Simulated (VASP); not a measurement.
# Rb4Te2O5 (a cell with a defect) in VASP: a series of runs

One crystal, Rb4Te2O5 (a cell with a defect), is run at these levels: PBE; tasks: single point.

Everything below comes from runs of VASP 6.6.1. Logs are shortened: lines on timing, memory, paths and dates and some standing lists are left out, and cuts for length are marked.

## 1. The crystal as given

The cell holds a defect, 11 atoms: a = 6.582 Å, b = 6.590 Å, c = 7.608 Å, α = 90.00°, β = 90.00°, γ = 119.96°.

## 2. Single point, PBE

Contents of INCAR:

```
ALGO     = Fast           # electronic algorithm
EDIFF    = 1E-6           # SCF threshold, eV
ENCUT    = 520            # plane-wave cutoff, eV
GGA      = PE             # functional
ISIF     = 2              # what is computed and relaxed
ISMEAR   = 1              # smearing method
LASPH    = True           # aspherical terms in the spheres
LCHARG   = True           # write CHGCAR
LELF     = True           # ELF
LREAL    = False          # projectors in reciprocal space
LVHAR    = True         
LWAVE    = False          # write WAVECAR
NBANDS   = 50             # bands
NELM     = 100            # most SCF steps
PREC     = Accurate       # precision mode
SIGMA    = 0.15           # smearing width, eV
```

Contents of KPOINTS:

```
k-points
0
Gamma
  3 3 2
```

Contents of POSCAR:

```
Rb4Te2O5
1.0
    0.0000000000      6.5824640000      0.0000000000
    5.7088660000     -3.2912320000      0.0000000000
    0.0000000000      0.0000000000     -7.6084350000
Te Rb O
2 4 5
Direct
    0.3338553463      0.6668073835      0.6629718201
    0.6720894057      0.3370802538      0.3419180160
    0.6554003218      0.3426519382      0.8575971274
    0.3459905312      0.6826073690      0.1351674819
    0.0149944024     -0.0007048685      0.5044434236
    0.0064015731      0.0010625578      0.0011054836
    0.7586707507      0.6284078134      0.2220967913
    0.1362753542      0.3876121808      0.7846654404
    0.2422386624      0.8686450164      0.7648182576
    0.3793943796      0.1239708552      0.2262837233
    0.6213804110      0.7682038780      0.7775990726
```

Potentials or basis: VASP PAW PBE potentials, release 64 (Te, Rb_sv, O).

Started as:

```bash
cat potpaw_PBE.64/Te/POTCAR potpaw_PBE.64/Rb_sv/POTCAR potpaw_PBE.64/O/POTCAR > POTCAR
mpirun -np 1 vasp_std > vasp.out
```

OUTCAR:

```text
EDIFF = 1E-6
   ENCUT = 520
   GGA = PE
   ISIF = 2
   ISMEAR = 1
   LASPH = True
   LREAL = False
   NELM = 100
   PREC = Accurate

 ion  position               nearest neighbor table
   1  0.334  0.667  0.663-  11 1.88   9 1.88   8 1.88   4 3.59   5 3.91   3 3.97   5 4.00   4 4.02
                             5 4.07   3 4.13   3 4.14   6 4.57   6 4.59   6 4.62
   2  0.672  0.337  0.342-   7 1.94  10 1.94   3 3.69   3 3.93   5 3.95   5 3.98   4 4.05   5 4.07
                             4 4.14   4 4.15   6 4.59   6 4.60   6 4.62
   3  0.655  0.343  0.858-  11 2.99   9 3.03   8 3.08   7 3.23  10 3.26   8 3.62   2 3.69  11 3.73
                             9 3.75   6 3.86   6 3.92   2 3.93   1 3.97   6 4.10   1 4.13   1 4.14
   4  0.346  0.683  0.135-  10 2.89   7 2.99  11 3.16   8 3.18   9 3.28   1 3.59   7 3.76  10 3.86
                             6 3.89   6 3.90   1 4.02   6 4.02   2 4.05   2 4.14   2 4.15   3 4.26
   5  0.015  0.999  0.504-   9 2.86  10 2.99   7 3.05  11 3.07   8 3.11   6 3.78   6 3.83   1 3.91
                             2 3.95   2 3.98   1 4.00   1 4.07   2 4.07   3 4.54   3 4.62   4 4.64
   6  0.006  0.001  0.001-   7 2.74  10 2.76   8 2.78   9 2.79  11 2.79   5 3.78   5 3.83   3 3.86
                             4 3.89   4 3.90   3 3.92   4 4.02   3 4.10   1 4.57   1 4.59   2 4.59
   7  0.759  0.628  0.222-   2 1.94   6 2.74   4 2.99   5 3.05   3 3.23   4 3.76
   8  0.136  0.388  0.785-   1 1.88   6 2.78   3 3.08   5 3.11   4 3.18   3 3.62
   9  0.242  0.869  0.765-   1 1.88   6 2.79   5 2.86   3 3.03   4 3.28   3 3.75
  10  0.379  0.124  0.226-   2 1.94   6 2.76   4 2.89   5 2.99   3 3.26   4 3.86
  11  0.621  0.768  0.778-   1 1.88   6 2.79   3 2.99   5 3.07   4 3.16   3 3.73

  LATTYP: Found a base centered orthorhombic cell.
 ALAT       =     6.5824640000
 B/A-ratio  =     1.7345680888
 C/A-ratio  =     1.1558642782

  Lattice vectors:

 A1 = (  -5.7088660000,   3.2912320000,   0.0000000000)
 A2 = (   5.7088660000,   3.2912320000,   0.0000000000)
 A3 = (   0.0000000000,   0.0000000000,  -7.6084350000)

Analysis of symmetry for initial positions (statically):
=====================================================================
 Subroutine PRICEL returns:
 Original cell was already a primitive cell.

 Routine SETGRP: Setting up the symmetry group for a
 base centered orthorhombic supercell.

 Subroutine GETGRP returns: Found  1 space group operations
 (whereof  1 operations were pure point group operations)
 out of a pool of  8 trial point group operations.

The static configuration has the point symmetry C_1 .

Analysis of symmetry for dynamics (positions and initial velocities):
=====================================================================
 Subroutine PRICEL returns:
 Original cell was already a primitive cell.

 Routine SETGRP: Setting up the symmetry group for a
 base centered orthorhombic supercell.

 Subroutine GETGRP returns: Found  1 space group operations
 (whereof  1 operations were pure point group operations)
 out of a pool of  8 trial point group operations.

The dynamic configuration has the point symmetry C_1 .

 Subroutine INISYM returns: Found  1 space group operations
 (whereof  1 operations are pure point group operations),
 and found     1 'primitive' translations

----------------------------------------------------------------------------------------

                                     Primitive cell

  volume of cell :     285.9129

  direct lattice vectors                    reciprocal lattice vectors
     0.000000000  6.582464000  0.000000000     0.087583068  0.151918795  0.000000000
     5.708866000 -3.291232000  0.000000000     0.175166136  0.000000000  0.000000000
     0.000000000  0.000000000 -7.608435000     0.000000000  0.000000000 -0.131433074

  length of vectors
     6.582464000  6.589640285  7.608435000     0.175357105  0.175166136  0.131433074

  position of ions in fractional coordinates (direct lattice)
     0.333855346  0.666807384  0.662971820
     0.672089406  0.337080254  0.341918016
     0.655400322  0.342651938  0.857597127
     0.345990531  0.682607369  0.135167482
     0.014994402  0.999295131  0.504443424
     0.006401573  0.001062558  0.001105484
     0.758670751  0.628407813  0.222096791
     0.136275354  0.387612181  0.784665440
     0.242238662  0.868645016  0.764818258
     0.379394380  0.123970855  0.226283723
     0.621380411  0.768203878  0.777599073

  ion indices of the primitive-cell ions
   primitive index   ion index
                 1           1
                 2           2
[... 24 lines left out ...]

  Length of vectors
     0.058452368  0.058388712  0.065716537

  Shift w.r.t. Gamma in fractional coordinates (k-lattice)
     0.000000000  0.000000000  0.000000000

 Subroutine IBZKPT returns following result:
 ===========================================

 Found     10 irreducible k-points:

 Following reciprocal coordinates:
            Coordinates               Weight
  0.000000  0.000000  0.000000      1.000000
  0.333333 -0.000000  0.000000      2.000000
  0.333333 -0.333333  0.000000      2.000000
  0.000000  0.333333  0.000000      2.000000
  0.333333  0.333333  0.000000      2.000000
  0.000000  0.000000  0.500000      1.000000
  0.333333 -0.000000  0.500000      2.000000
  0.333333 -0.333333  0.500000      2.000000
  0.000000  0.333333  0.500000      2.000000
  0.333333  0.333333  0.500000      2.000000
   k-points           NKPTS =     10   k-points in BZ     NKDIM =     10   number of bands    NBANDS=     50
   number of dos      NEDOS =    301   number of ions     NIONS =     11
   total plane-waves  NPLWV = 150000
   dimension x,y,z NGX =    50 NGY =   50 NGZ =   60
   dimension x,y,z NGXF=   100 NGYF=  100 NGZF=  120
   ions per type =               2   4   5
   NGX,Y,Z   is equivalent  to a cutoff of  12.63, 12.61, 13.11 a.u.
   NGXF,Y,Z  is equivalent  to a cutoff of  25.26, 25.23, 26.22 a.u.
 SYSTEM =  unknown system
   PREC   = accura    normal or accurate (medium, high low for compatibility)
   ISTART =      0    job   : 0-new  1-cont  2-samecut
   ICHARG =      2    charge: 1-file 2-atom 10-const
   ISPIN  =      1    spin polarized calculation?
   LNONCOLLINEAR =      F non collinear calculations
   LSORBIT =      F    spin-orbit coupling
   LASPH  =      T    aspherical Exc in radial PAW
   ENCUT  =  520.0 eV  38.22 Ry    6.18 a.u.  12.24 12.25 14.15*2*pi/ulx,y,z
   NELM   =    100;   NELMIN=  2; NELMDL= -5     # of ELM steps
   EDIFF  = 0.1E-05   stopping-criterion for ELM
   LREAL  =      F    real-space projection
   EDIFFG = 0.1E-04   stopping-criterion for IOM
   NSW    =      0    number of steps for IOM
   IBRION =     -1    ionic relax: 0-MD 1-quasi-New 2-CG
   NFREE  =      0    steps in history (QN), initial steepest desc. (CG)
   ISIF   =      2    stress and relaxation
   ISYM   =      2    0-nonsym 1-usesym 2-fastsym
   POTIM  = 0.5000    time-step for ionic-motion
   TEBEG  =    0.0;   TEEND  =   0.0 temperature during run
   PSTRESS=    0.0 pullay stress
   NELECT =      78.0000    total number of electrons
   NUPDOWN=      -1.0000    fix difference up-down
   EMIN   =  10.00;   EMAX   =-10.00  energy-range for DOS
   EFERMI =   0.00;   METHOD = LEGACY
   ISMEAR =     1;   SIGMA  =   0.15  broadening in eV -4-tet -1-fermi 0-gaus
   EFERMI_NEDOS =   21; number of points for ismear=-14 and -15
   IALGO  =     68    algorithm
   IMIX   =      4    mixing-type and parameters
     AMIX     =   0.40;   BMIX     =  1.00
     AMIX_MAG =   1.60;   BMIX_MAG =  1.00
  volume/ion in A,a.u.               =      25.99       175.40
  Fermi-wavevector in a.u.,A,eV,Ry     =   1.061765  2.006445 15.338464  1.127345
  Thomas-Fermi vector in A             =   2.197193
   LORBIT       =      0    0 simple, 1 ext, 2 COOP (PROOUT), +10 PAW based schemes
   GGA     = PE    functional components
   LHFCALC =     F    Hartree Fock is set to
   AEXX    =    0.0000 exact exchange contribution
   IVDW    =     0    specifies the selected vdW correction
   LEPSILON=     F    determine dielectric tensor
   LRPA    =     F    only Hartree local field effects (RPA)
 non-spin polarized calculation
 RMM-DIIS sequential band-by-band and
 Methfessel and Paxton  Order N= 1 SIGMA  =   0.15
  energy-cutoff  :      520.00
  volume of cell :      285.91
 maximum number of plane-waves:      7737
 NGX is ok and might be reduce to    50
   NGX = 25   NGY = 25   NGZ = 29

 number of electron      77.9999998 magnetization

 Free energy of the ion-electron system (eV)
  ---------------------------------------------------
  ext. energy  EPLUGINS =         0.00000000
  ---------------------------------------------------
  free energy    TOTEN  =       -49.74707083 eV

  energy without entropy =      -49.75635419  energy(sigma->0) =      -49.75016528

 E-fermi :   2.0581     XC(G=0):  -8.0241

 val. band max:        1.9564572456   @ k =   0.3333  -0.3333   0.5000
 cond. band min:       3.6210649891   @ k =   0.3333   0.3333   0.0000
 fundamental gap:      1.6646077435
 Fermi energy:         2.0580734412

 k-point     1 :       0.0000    0.0000    0.0000
  band No.  band energies     occupation
      1     -25.0196      2.00000
      2     -24.7990      2.00000
      3     -24.7100      2.00000
      4     -24.3603      2.00000
      5     -17.6451      2.00000
      6     -16.3753      2.00000
[... 519 lines left out ...]
     49       7.6974      0.00000
     50       7.7659      0.00000

------------------------ aborting loop because EDIFF is reached ----------------------------------------

  FORCE on cell =-STRESS in cart. coord.  units (eV):
  Direction    XX          YY          ZZ          XY          YZ          ZX
  --------------------------------------------------------------------------------------
  -------------------------------------------------------------------------------------
  Total        1.0263153     -0.0162590      0.7021465      0.2686535     -0.7409473      0.4041769
  in kB        5.7511901     -0.0911111      3.9346370      1.5054608     -4.1520661      2.2648968
  external PRESSURE =       3.1982387 kB  Pullay stress =       0.0000000 kB

 VOLUME and BASIS-vectors are now :
 -----------------------------------------------------------------------------
  energy-cutoff  :      520.00
  volume of cell :      285.91
      direct lattice vectors                 reciprocal lattice vectors
     0.000000000  6.582464000  0.000000000     0.087583068  0.151918795  0.000000000
     5.708866000 -3.291232000  0.000000000     0.175166136  0.000000000  0.000000000
     0.000000000  0.000000000 -7.608435000     0.000000000  0.000000000 -0.131433074

 POSITION                                       TOTAL-FORCE (eV/Angst)
 -----------------------------------------------------------------------------------
      3.80671      0.00297     -5.04418        -0.011877      0.003911      0.129368
      1.92435      3.31459     -2.60146        -0.012777      0.042728     -0.050432
      1.95615      3.18640     -6.52497         0.003248     -0.001662     -0.003937
      3.89691      0.03085     -1.02841        -0.002098      0.002225     -0.000303
      5.70484     -3.19021     -3.83802         0.001669     -0.006298     -0.002265
      0.00607      0.03864     -0.00841         0.002948     -0.007167     -0.003519
      3.58750      2.92569     -1.68981         0.016992     -0.011449      0.021178
      2.21283     -0.37869     -5.97008        -0.052065     -0.014309     -0.035607
      4.95898     -1.26438     -5.81907         0.040896     -0.042382     -0.036432
      0.70773      2.08933     -1.72167        -0.007264     -0.016575      0.018514
      4.38557      1.56188     -5.91631         0.020328      0.050979     -0.036563
 -----------------------------------------------------------------------------------
    total drift:                               -0.000761      0.001673      0.000963

  FREE ENERGIE OF THE ION-ELECTRON SYSTEM (eV)
  ---------------------------------------------------
  free  energy   TOTEN  =       -49.7470708266 eV

  energy  without entropy=      -49.7563541895  energy(sigma->0) =      -49.75016528
```

Wall time 3.6 min (1 thread of Intel Xeon Platinum 8488C (Sapphire Rapids), shared host); peak memory 0.45 GiB.

Results:

```yaml
Free_energy: -49.7471 eV
Pressure: 0.3 GPa
Largest_force: 0.130 eV/Å
Band_gap_on_the_k_mesh: 1.66 eV, indirect (least direct gap 1.69 eV)
```

Forces in eV/Å, atoms in the order of the input:
```
Te  -0.012  0.004  0.129
Te  -0.013  0.043 -0.050
Rb   0.003 -0.002 -0.004
Rb  -0.002  0.002  0.000
Rb   0.002 -0.006 -0.002
Rb   0.003 -0.007 -0.004
O    0.017 -0.011  0.021
O   -0.052 -0.014 -0.036
O    0.041 -0.042 -0.036
O   -0.007 -0.017  0.019
O    0.020  0.051 -0.037
```

Caveat: spin-orbit coupling is left out, which moves the levels of the heavy elements. A hybrid or GW would open this gap; PBE tends to underestimate it.

## 3. Single point, PBE

Contents of INCAR:

```
ALGO = Fast
EDIFF = 1E-6
ENCUT = 520
GGA = PE
ISIF = 2
ISMEAR = 1
LASPH = True
LCHARG = True
LELF = True
LREAL = False
LVHAR = True
LWAVE = False
NBANDS = 50
NELM = 100
PREC = Accurate
SIGMA = 0.15
```

KPOINTS is that of step 2.

Contents of POSCAR:

```
Rb4Te2O5
1.0
    0.0000000000      6.5824640000      0.0000000000
    5.7088660000     -3.2912320000      0.0000000000
    0.0000000000      0.0000000000     -7.6084350000
Te Rb O
2 4 5
Direct
    0.3326627812      0.6647148488      0.6573625194
    0.6664072684      0.3119658090      0.3422937831
    0.6513054124      0.3422327657      0.8475707554
    0.3223831017      0.6875523090      0.1278186644
    0.0005643823     -0.0141357320      0.5020500274
   -0.0038860554     -0.0055559195      0.0011997211
    0.8542880648      0.5755563364      0.1900288298
    0.1772913124      0.3743934435      0.7732059221
    0.1864572095      0.8185867386      0.7596892134
    0.3711368519      0.1528242211      0.2172119496
    0.6192424397      0.8126622695      0.7788733163
```

Potentials or basis: VASP PAW PBE potentials, release 64 (Te, Rb_sv, O).

Started as:

```bash
cat potpaw_PBE.64/Te/POTCAR potpaw_PBE.64/Rb_sv/POTCAR potpaw_PBE.64/O/POTCAR > POTCAR
mpirun -np 1 vasp_std > vasp.out
```

It took 3.8 min on 1 thread of Intel Xeon Platinum 8488C (Sapphire Rapids), shared host; peak memory 0.44 GiB.

The run converged. Its results:

- Free energy: -49.7174 eV
- Pressure: 0.4 GPa
- Largest force: 0.172 eV/Å
- Band gap on the k mesh: 1.66 eV, direct

Forces on the atoms (eV/Å):
```
Te  -0.023  0.008  0.170
Te  -0.037  0.074 -0.047
Rb   0.016 -0.003 -0.031
Rb  -0.021 -0.017 -0.005
Rb  -0.017  0.019  0.012
Rb  -0.002 -0.017 -0.011
O    0.098 -0.080  0.002
O   -0.068 -0.019 -0.041
O    0.019 -0.038 -0.036
O    0.015  0.003  0.025
O    0.022  0.069 -0.037
```

Stress tensor (GPa, compression positive):
```
 0.16  0.38  0.30
 0.38  0.51 -0.53
 0.30 -0.53  0.45
```

Levels at points of the mesh, in eV from the valence-band top:
| k point | band 37 | band 38 | band 39 | band 40 | band 41 | band 42 |
| --- | --- | --- | --- | --- | --- | --- |
| (0.00, 0.00, 0.00) | -2.07 | -1.97 | -0.08 | 1.75 | 1.91 | 2.91 |
| (0.00, 0.00, 0.50) | -2.00 | -1.98 | -0.05 | 1.70 | 1.78 | 2.68 |

Caveat: spin-orbit coupling is left out, which moves the levels of the heavy elements. As with any semilocal functional, this PBE gap is likely too small.

## 4. Single point, PBE

Contents of INCAR:

```
SYSTEM = Rb4Te2O5
PREC = Accurate
ENCUT = 520
EDIFF = 1E-7
ISMEAR = 1
SIGMA = 0.15
LREAL = .FALSE.
LASPH = .TRUE.
NELM = 100
ALGO = Fast
ISIF = 2
LWAVE = .FALSE.
LCHARG = .TRUE.
GGA = PE
LELF = .TRUE.
LVHAR = .TRUE.
NBANDS = 50
```

Contents of KPOINTS:

```
Automatic mesh
0
G
  3 3 2
  0 0 0
```

Contents of POSCAR:

```
Rb4Te2O5
1.0
    0.0000000000      6.5824640000      0.0000000000
    5.7088660000     -3.2912320000      0.0000000000
    0.0000000000      0.0000000000     -7.6084350000
Te Rb O
2 4 5
Direct
    0.3386251460      0.6682852602      0.6500081817
    0.6491123755      0.3389392920      0.3430379572
    0.6630697091      0.3338079752      0.8282334015
    0.3387335088      0.6924881404      0.1287994180
   -0.0055869036      0.0028443477      0.5087457539
    0.0004196379     -0.0066363442     -0.0073983677
    0.8725911786      0.4645409439      0.1529267188
    0.2332638705      0.3760002424      0.7592868967
    0.1339018218      0.7607375966      0.7470666438
    0.3549629365      0.1494549005      0.2208414740
    0.6099213808      0.8547879737      0.7843944254
```

Started as:

```bash
cat potpaw_PBE.64/Te/POTCAR potpaw_PBE.64/Rb_sv/POTCAR potpaw_PBE.64/O/POTCAR > POTCAR
mpirun -np 1 vasp_std > vasp.out
```

Run time: 4.5 min. Hardware: 1 thread of Intel Xeon Platinum 8488C (Sapphire Rapids), shared host; peak memory 0.42 GiB.

It converged, with:

```
Free energy            : -49.5878 eV
Pressure               : 0.5 GPa
Largest force          : 0.093 eV/Å
Band gap on the k mesh : 1.57 eV, direct
```

Forces on the atoms (eV/Å):
```
Te   0.035 -0.002  0.045
Te   0.015  0.032 -0.029
Rb  -0.001  0.014 -0.010
Rb  -0.030  0.016  0.012
Rb   0.002 -0.002  0.010
Rb   0.004  0.001  0.009
O    0.027 -0.056 -0.003
O   -0.092 -0.007 -0.014
O    0.017 -0.079 -0.004
O   -0.009  0.013  0.003
O    0.032  0.069 -0.019
```

Stress tensor (GPa, compression positive):
```
-0.28  0.74  0.04
 0.74  0.63 -0.24
 0.04 -0.24  1.01
```

Levels at points of the mesh, in eV from the valence-band top:
| k point | band 35 | band 36 | band 37 | band 38 | band 39 | band 40 | band 41 | band 42 | band 43 | band 44 |
| --- | --- | --- | --- | --- | --- | --- | --- | --- | --- | --- |
| (0.00, 0.00, 0.00) | -2.29 | -2.16 | -2.15 | -2.06 | -0.05 | 1.85 | 1.95 | 2.78 | 3.09 | 3.11 |
| (0.00, 0.00, 0.50) | -2.28 | -2.15 | -2.10 | -2.01 | 0.00 | 1.57 | 1.82 | 2.71 | 2.87 | 3.37 |

Caveat: spin-orbit coupling is left out, which moves the levels of the heavy elements. Expect the measured gap to be larger: semilocal functionals such as PBE lack the derivative discontinuity.
